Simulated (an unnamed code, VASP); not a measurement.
**YSi in two plane-wave programs**

One calculation is typed for both programs; each brings its own data sets and cutoff. How far apart do they land?

Main program and level: unnamed code; plane waves, with VASP 6.6.1 beside it; single point at PBEsol.

## (1) Starting point

It takes space group Cmcm (No. 63, orthorhombic). Conventional cell: a = 4.287 Å, b = 10.568 Å, c = 3.834 Å, α = 90.00°, β = 90.00°, γ = 90.00°. Nearest to Y lie 7 Si at 2.96 to 3.13 Å. Nearest to Si lie 2 Si at 2.49 Å and 7 Y at 2.96 to 3.13 Å. Farther neighbours are not listed.

As a file:

```cif
data_structure
_symmetry_space_group_name_H-M 'P 1'
_symmetry_Int_Tables_number 1
_cell_length_a 5.7019
_cell_length_b 5.7019
_cell_length_c 3.8337
_cell_angle_alpha 90.000
_cell_angle_beta 90.000
_cell_angle_gamma 135.841
_cell_volume 86.83
loop_
_atom_site_label
_atom_site_type_symbol
_atom_site_fract_x
_atom_site_fract_y
_atom_site_fract_z
_atom_site_occupancy
Y1 Y 0.85937 0.14063 0.25000 1
Y2 Y 0.14063 0.85937 0.75000 1
Si3 Si 0.57552 0.42448 0.25000 1
Si4 Si 0.42448 0.57552 0.75000 1
```

## (2) VASP: single point, PBEsol

With cell and atoms fixed, the geometry can't cause a difference; cores, projectors, grids and the points listed under the comparison can.

Lines of VASP's logs that name or quote its potential files are left out.

Input file INCAR:

```
SYSTEM = YSi
PREC = Accurate
ENCUT = 400
EDIFF = 1E-05
NELM = 100
ISMEAR = 0
SIGMA = 0.05
LREAL = .FALSE.
ALGO = Normal
GGA = PS
NBANDS = 21
LORBIT = 11
LWAVE = .FALSE.
LCHARG = .FALSE.
KPAR = 4
```

Input file POSCAR:

```
YSi
1.0
    2.1432990152     -5.2837738283      0.0000000000
    2.1432990152      5.2837738283      0.0000000000
    0.0000000000      0.0000000000      3.8336549400
Y Si
2 2
Direct
    0.8593721800      0.1406278200      0.2500000000
    0.1406278200      0.8593721800      0.7500000000
    0.5755238800      0.4244761200      0.2500000000
    0.4244761200      0.5755238800      0.7500000000
```

Input file KPOINTS:

```
Automatic mesh
0
Gamma
6 6 6
0 0 0
```

PAW data sets: Y_sv and Si (PBE family, release 64).

On the command line:

```sh
> mpirun -np 4 vasp_std
```

Numbers of over 12 decimals in the logs are rounded to 6 here.

The log of the run:

```text
[banner, memory and clock lines left out]
running    4 mpi-ranks, on    1 nodes
 distrk:  each k-point on    1 cores,    4 groups
 distr:  one band on    1 cores,    1 groups

 POSCAR found type information on POSCAR Y Si
 POSCAR found :  2 types and       4 ions
|                                                                             |
|               ----> ADVICE to this user running VASP <----                  |
|                                                                             |
|     You enforced a specific xc type in the INCAR file but a different       |
|     [... a line on the potential file left out ...]
|     I HOPE YOU KNOW WHAT YOU ARE DOING!                                     |
|                                                                             |

 LDA part: xc-table for (Slater+PW92), standard interpolation
 POSCAR, INCAR and KPOINTS ok, starting setup
 FFT: planning ... GRIDC
 FFT: planning ... GRID_SOFT
 FFT: planning ... GRID
 WAVECAR not read
 entering main loop
       N       E                     dE             d eps       ncg     rms          rms(c)
DAV:   1     0.103848340583E+03    0.10385E+03   -0.12510E+04  2184   0.110E+03
DAV:   2    -0.206921563888E+02   -0.12454E+03   -0.11946E+03  2615   0.255E+02
DAV:   3    -0.298614564736E+02   -0.91693E+01   -0.90857E+01  3780   0.457E+01
DAV:   4    -0.301890055395E+02   -0.32755E+00   -0.32638E+00  2831   0.882E+00
DAV:   5    -0.301981998422E+02   -0.91943E-02   -0.91930E-02  3267   0.135E+00    0.402E+01
DAV:   6    -0.289129057912E+02    0.12853E+01   -0.30946E+00  2497   0.769E+00    0.279E+01
DAV:   7    -0.288468694119E+02    0.66036E-01   -0.20399E+00  3253   0.656E+00    0.558E+00
DAV:   8    -0.287948736643E+02    0.51996E-01   -0.48087E-01  2493   0.315E+00    0.141E+00
DAV:   9    -0.287933860866E+02    0.14876E-02   -0.24502E-02  3111   0.891E-01    0.373E-01
DAV:  10    -0.287933106963E+02    0.75390E-04   -0.18244E-03  3107   0.301E-01    0.864E-02
DAV:  11    -0.287932915543E+02    0.19142E-04   -0.10526E-04  2822   0.612E-02    0.379E-02
DAV:  12    -0.287932894363E+02    0.21180E-05   -0.13307E-05  1825   0.227E-02
   1 F= -.28793289E+02 E0= -.28790444E+02  d E =-.569079E-02
```

OUTCAR, selected parts (step 2):

```text
ion  position               nearest neighbor table
   1  0.859  0.141  0.250-   4 2.96   4 2.96   4 2.96   4 2.96   3 3.00   3 3.13   3 3.13   2 3.54
                             2 3.54   2 3.69   2 3.69   2 3.69   2 3.69
   2  0.141  0.859  0.750-   3 2.96   3 2.96   3 2.96   3 2.96   4 3.00   4 3.13   4 3.13   1 3.54
                             1 3.54   1 3.69   1 3.69   1 3.69   1 3.69
   3  0.576  0.424  0.250-   4 2.49   4 2.49   2 2.96   2 2.96   2 2.96   2 2.96   1 3.00   1 3.13
                             1 3.13
   4  0.424  0.576  0.750-   3 2.49   3 2.49   1 2.96   1 2.96   1 2.96   1 2.96   2 3.00   2 3.13
                             2 3.13

  LATTYP: Found a base centered orthorhombic cell.
 ALAT       =     4.2865980304
 B/A-ratio  =     2.4652527673
 C/A-ratio  =     0.8943350678

 Subroutine GETGRP returns: Found  8 space group operations
 (whereof  4 operations were pure point group operations)

The static configuration has the point symmetry C_2h.
 The point group associated with its full space group is D_2h.

 Found     52 irreducible k-points:

   k-points           NKPTS =     52   k-points in BZ     NKDIM =     52   number of bands    NBANDS=     21

   dimension x,y,z NGX =    40 NGY =   40 NGZ =   28
   dimension x,y,z NGXF=    80 NGYF=   80 NGZF=   56

   ENCUT  =  400.0 eV  29.40 Ry    5.42 a.u.   9.30  9.30  6.25*2*pi/ulx,y,z

   NELECT =      30.0000    total number of electrons

 k-points in reciprocal lattice and weights: Automatic mesh
   0.00000000  0.00000000  0.00000000       0.005
   0.16666667  0.00000000  0.00000000       0.019
   0.33333333  0.00000000  0.00000000       0.019
   0.50000000 -0.00000000  0.00000000       0.009
   0.16666667  0.16666667  0.00000000       0.009
   0.33333333  0.16666667  0.00000000       0.019
   0.50000000  0.16666667  0.00000000       0.019
  -0.33333333  0.16666667  0.00000000       0.019
  -0.16666667  0.16666667  0.00000000       0.009
[...]
-0.33333333  0.33333333  0.50000000       0.009
   0.50000000  0.50000000  0.50000000       0.005

 average (electrostatic) potential at core
       1 -34.5858       2 -34.5858       3 -83.4156       4 -83.4156

 E-fermi :   5.3953

 k-point     1 :       0.0000    0.0000    0.0000
  band No.  band energies     occupation
    ...
     10      -0.5298      2.00000
     11       2.6179      2.00000
     12       3.0867      2.00000
     13       3.7940      2.00000
     14       4.1588      2.00000
     15       5.6306      0.00000
     16       6.1854      0.00000
     17       7.1855      0.00000
     18       8.0067      0.00000
     19       8.0083      0.00000
    ...

 k-point     2 :       0.1667    0.0000    0.0000
  band No.  band energies     occupation
    ...
     10      -0.3856      2.00000
     11       1.7963      2.00000
     12       3.6359      2.00000
     13       3.6432      2.00000
     14       4.1134      2.00000
     15       5.6827      0.00000
     16       6.1361      0.00000
     17       6.6935      0.00000
     18       7.0598      0.00000
     19       7.9495      0.00000
    ...

 k-point     3 :       0.3333    0.0000    0.0000
  band No.  band energies     occupation
    ...
     10      -0.1037      2.00000
     11       1.2819      2.00000
     12       3.1378      2.00000
     13       3.2948      2.00000
     14       3.8700      2.00000
     15       6.0665      0.00000
     16       6.0962      0.00000
     17       6.6498      0.00000
     18       7.1513      0.00000
     19       7.4396      0.00000
    ...

  Total       -1.7837671     -1.6029028     -0.9987324      0.0000000      0.0000000      0.0000000
  in kB      -32.9138531    -29.5765672    -18.4284890      0.0000000      0.0000000      0.0000000
  external PRESSURE =     -26.9729697 kB  Pullay stress =       0.0000000 kB

  energy-cutoff  :      400.00
  volume of cell :       86.83
      direct lattice vectors                 reciprocal lattice vectors
     2.143299015 -5.283773828  0.000000000     0.233285228 -0.094629334  0.000000000
     2.143299015  5.283773828  0.000000000     0.233285228  0.094629334  0.000000000
     0.000000000  0.000000000  3.833654940     0.000000000  0.000000000  0.260847681

 POSITION                                       TOTAL-FORCE (eV/Angst)
 -----------------------------------------------------------------------------------
      2.14330     -3.79768      0.95841         0.000000     -0.109060     -0.000000
      2.14330      3.79768      2.87524         0.000000      0.109060      0.000000
      2.14330     -0.79810      0.95841         0.000000     -0.015616     -0.000000
      2.14330      0.79810      2.87524         0.000000      0.015616     -0.000000
 -----------------------------------------------------------------------------------
    total drift:                                0.000000     -0.000000     -0.000000

  FREE ENERGIE OF THE ION-ELECTRON SYSTEM (eV)
  ---------------------------------------------------
  free  energy   TOTEN  =       -28.7932894363 eV

  energy  without entropy=      -28.7875986430  energy(sigma->0) =      -28.79044404

 total charge
# of ion       s       p       d       f       tot
--------------------------------------------------
    1        2.184   6.358   1.062   0.027   9.630
    2        2.184   6.358   1.062   0.027   9.630
    3        0.761   0.896   0.000   0.000   1.657
    4        0.761   0.896   0.000   0.000   1.657
--------------------------------------------------
tot          5.890  14.508   2.123   0.054  22.575

[... 3 further parts left out ...]
```

The run ends at a pressure of -2.70 GPa, with forces up to 0.11 eV/Å.

## (3) the unnamed code: single point, PBEsol

The unnamed code runs on its default PAW (the set named soft_2) files.

The same cell, functional, mesh and smearing now go to the unnamed code, which takes its cutoff from its data sets.

Input file input.yaml:

```yaml
crystal:
  lattice:
    - [2.1432990152, -5.2837738283, 0.0]
    - [2.1432990152, 5.2837738283, 0.0]
    - [0.0, 0.0, 3.83365494]
  atoms:
    - { symbol: "Y", position: [0.85937218, 0.14062782, 0.25] }
    - { symbol: "Y", position: [0.14062782, 0.85937218, 0.75] }
    - { symbol: Si, position: [0.57552388, 0.42447612, 0.25] }
    - { symbol: Si, position: [0.42447612, 0.57552388, 0.75] }
hamiltonian:
  xc: pbesol
  pseudopotentials: { kind: paw }
kpoints:
  mp_grid: { grid: [6, 6, 6] }
scf:
  occupations: { method: gaussian, width: 0.05 }
  n_extra_bands: 5
output:
  forces: true
  stress: true
  eigenvalues: true
```

On the command line:

```sh
> dft run input.yaml --threads 2 --pin off --max-ram 4608MiB --backend cpu --events-out ev --progress --plain --runs-dir out
```

The log of the run:

```text
scf.n_extra_bands = 5 over 15 filled bands (N_el = 30.0): the run solves 20 bands
Engine: dft, aarch64-unknown-linux-gnu
Pseudopotentials: kind: paw
Pseudopotential: Y, paw, valence charge 11, recommended cutoff 420 eV (normal), Y.paw
Pseudopotential: Si, paw, valence charge 4, recommended cutoff 420 eV (normal), Si.paw
Functional definition: PBEsol
  exchange = pbesol_x
  correlation = pbesol_c
Crystal: 4 atoms, lattice volume = 86.830 Å³
Basis set: ecut = 420 eV, 1711 PW (Γ), exchange–correlation on 80×80×54 points (8 copies of the dense FFT grid, shifted against one another)
Bands: 20, of which v1, the nominal top of the filled ones, is band 15 counted from 1 (14 counted from 0)
Symmetry: 8 space group operations
Space group: Cmcm (ITA 63), of the structure as read, at distance tolerance 4.4e-5 Å
k-points: 52 of 216
Non-local potential: Y, projectors of the file, l = 0: 3, l = 1: 2, l = 2: 2, l = 3: 1
Non-local potential: Si, projectors of the file, l = 0: 2, l = 1: 2, l = 2: 2
PAW form: soft (Blöchl's): semilocal exchange-correlation on the pseudo side does not see the compensation charge
PAW frozen core: Y, regenerated for the run's functional, and the local potential with it (the file was generated under x = pbe(κ = 0.804, μ = 0.219515), c = pbe(β = 0.066725))
PAW frozen core: Si, regenerated for the run's functional, and the local potential with it (the file was generated under x = pbe(κ = 0.804, μ = 0.219515), c = pbe(β = 0.066725))
PAW one-centre angular grid: Y, 590 points (default); XC on 64 Gauss nodes
PAW one-centre angular grid: Si, 110 points (default); XC on 64 Gauss nodes
Initial density: superposition of atomic densities (neutral atoms: chi_scale 0, normalization atom), corrected by the library's trained network
Initial wavefunctions: pseudopotential atomic-orbital guess
Functional: x = pbesol(κ = 0.804, μ = 0.123457), c = pbesol(β = 0.046)
SCF iter   1: F=—  HF=-8836.799611 eV  |F-HF|=—  |Δ(HF+E_count)|=         —  Δρ=2.93e-3  dr2=1.12e-2  ethr=1.77e-3  ⟨swp⟩=5.8  Hψ=5309  notcnv=0
preconditioner: auto → Kerker (q_TF=auto, 2.285 Å⁻¹)  [metal: Δε(μ)=0.014 eV  Ē_g=5.805 eV  σ=0.050 eV  W_gap=0.15  n_scr=20 (ndim 8)  ℏωp=14.9 eV  f_vac=0.000  D(μ)=4.50/eV (n_scr^D=40)]
SCF iter   2: F=—  HF=-8836.797001 eV  |F-HF|=—  |Δ(HF+E_count)|=   2.61e-3  Δρ=1.68e-3  dr2=3.53e-3  ethr=3.74e-5  ⟨swp⟩=2.2  Hψ=1977  notcnv=0
SCF iter   3: F=—  HF=-8836.796445 eV  |F-HF|=—  |Δ(HF+E_count)|=   5.56e-4  Δρ=2.74e-4  dr2=1.10e-4  ethr=1.18e-5  ⟨swp⟩=2.0  Hψ=1282  notcnv=0
SCF iter   4: F=—  HF=-8836.796423 eV  |F-HF|=—  |Δ(HF+E_count)|=   2.20e-5  Δρ=8.95e-5  dr2=1.09e-5  ethr=3.66e-7  ⟨swp⟩=2.7  Hψ=1656  notcnv=0
SCF iter   5: F=—  HF=-8836.796419 eV  |F-HF|=—  |Δ(HF+E_count)|=   4.16e-6  Δρ=1.62e-5  dr2=2.78e-7  ethr=3.62e-8  ⟨swp⟩=2.5  Hψ=1595  notcnv=0
SCF iter   6: F=-8836.796419 eV  HF=-8836.796419 eV  |F-HF|=2.63e-9  |Δ(HF+E_count)|=   3.07e-8  Δρ=2.69e-6  dr2=7.16e-9  ethr=3.33e-10  ⟨swp⟩=6.5  Hψ=4231  notcnv=0
SCF 1 converged in 6 iterations: F = -8836.796419 eV  dr2 = 7.16e-9
  greatest PAW one-centre occupation: 0.992 electrons in one spin orbital (limit 2), on the Y atom at site 1 (counted from 0), in its partial waves of l = 0
SCF converged after 6 iterations
Free energy (F): -8836.796419 eV
Harris-Foulkes:  -8836.796419 eV  (|F-HF|=2.63e-9)
Internal energy: -8836.790706 eV  (E = F + TS)
E sigma→0 (E₀):  -8836.793563 eV
Entropy (-TS):   -0.005713 eV (-1.428 meV/atom)
Fermi energy:    10.337559 eV
--- Per-component energies (eV) ---
  E_band       = -175.856843
  E_kinetic    = 693.730604
  E_local      = -1191.379133  (includes V_loc(G=0)·N_el)
  E_nonlocal   = 153.799145
  E_hartree    = 387.756645
  E_xc         = -455.553899
  E_vxc        = -493.689797  (∫ρ·V_xc dr)
  E_paw        = -6544.484157  (= ΣΔE_a)
  E_vpaw       = -113.831399  (= ΣTr[D̂ρ^β])
  E_aug_tail   = 0.000016  (compensation charges beyond the density's cutoff)
  E_ewald      = -1881.020594
  E_core_change = 0.360667  (= ΣΔE_core)
  E_smearing   = -0.005713  (= −TS)
  E_closure    = 0.000000  (closes the sum)
  Σ components = -8836.796419   (vs F -8836.796419, Δ=0.00e0)
--- Forces (eV/Å), atoms counted from 1 ---
  atom   1  Y      0.00000000    -0.10747596     0.00000000
  atom   2  Y      0.00000000     0.10747596     0.00000000
  atom   3  Si     0.00000000    -0.01636082     0.00000000
  atom   4  Si     0.00000000     0.01636082     0.00000000
  max |Σ_I F_I| component: 1.73e-17 eV/Å
--- Stress (GPa, compression-positive) ---
       -3.283531       0.000000       0.000000
        0.000000      -2.944711       0.000000
        0.000000       0.000000      -1.840344
  P = ⅓ Tr σ = -2.6895 GPa (-26.895 kbar)
--- Band table (eV; the first three rows and the last of 52) ---
  k-point 0: bands = [... 11 lower, 8.0274, 8.7328, 9.1010, 10.5728, 11.1252, 12.1281, 12.9514, 12.9531, ... 1 higher]
  k-point 1: bands = [... 11 lower, 7.8029, 8.0024, 10.1334, 10.2874, 10.3082, 11.7655, 12.5568, 12.9542, ... 1 higher]
  k-point 2: bands = [... 11 lower, 8.0145, 8.2485, 8.9765, 9.2341, 10.1589, 12.5455, 12.6392, 13.2396, ... 1 higher]
  k-point 51: bands = [... 11 lower, 6.5270, 8.7231, 8.7231, 10.3228, 10.3228, 11.9104, 11.9104, 12.3826, ... 1 higher]
```

The job ended after 2.5 s (2 threads of Arm Neoverse V2, shared host; peak memory 0.38 GiB).

In the SCF lines HF is the Harris–Foulkes energy and dr2 the Hartree energy of the density residual, in eV; the loop may stop once dr2 is under the threshold and the program's other checks hold. Hψ counts applications of the Hamiltonian.

The run ends at a pressure of -2.69 GPa, with forces up to 0.11 eV/Å.

## (4) Differences

Known differences besides the PAW data sets themselves: the cutoff is 420 eV in the unnamed code and 400 eV in VASP; the unnamed code makes its cores anew for this functional, VASP keeps those of its PBE data sets; VASP leaves aspherical gradient terms in its spheres out (LASPH is not set), the unnamed code keeps them. Total energies have different zeros and are not compared.

Both answers:

| quantity | unnamed code | VASP | difference |
| --- | --- | --- | --- |
| pressure (GPa) | -2.69 | -2.70 | +0.01 |

Forces (eV/Å; atoms numbered as in POSCAR):

```
atom       unnamed x, y, z          VASP x, y, z
  Y1  0.000, -0.107, 0.000  0.000, -0.109, 0.000
  Y2   0.000, 0.107, 0.000   0.000, 0.109, 0.000
 Si3  0.000, -0.016, 0.000  0.000, -0.016, 0.000
 Si4   0.000, 0.016, 0.000   0.000, 0.016, 0.000
```

The forces differ by 0.7 meV/Å r.m.s., which is 1.6 % of the r.m.s. force of 0.04 eV/Å (both taken over all components). The unnamed code's pressure holds a Pulay correction of 0.01 GPa; VASP's holds none.

## (5) Outcome

| Property | Result |
| --- | --- |
| r.m.s. force difference (single point, PBEsol) | 0.71 meV/Å |

The r.m.s. force difference is 0.71 meV/Å (single point, PBEsol), within the 12 meV/Å picked in this series as the mark of a large difference. How closely two codes agree says nothing of how well the functional describes the real material.

[Lines on the potential files, build, host, timing and source positions are cut from VASP's logs without a mark.]

[Logs are printed without paths, hosts, clocks, repeated set-up lines and the standing remarks that a program may print on its own settings, such as how far it seeks lower states.]

[Hosts, paths, dates, database ids (printed as entryN), source tags and the programs' standing remarks are cut or masked in the printed files.]
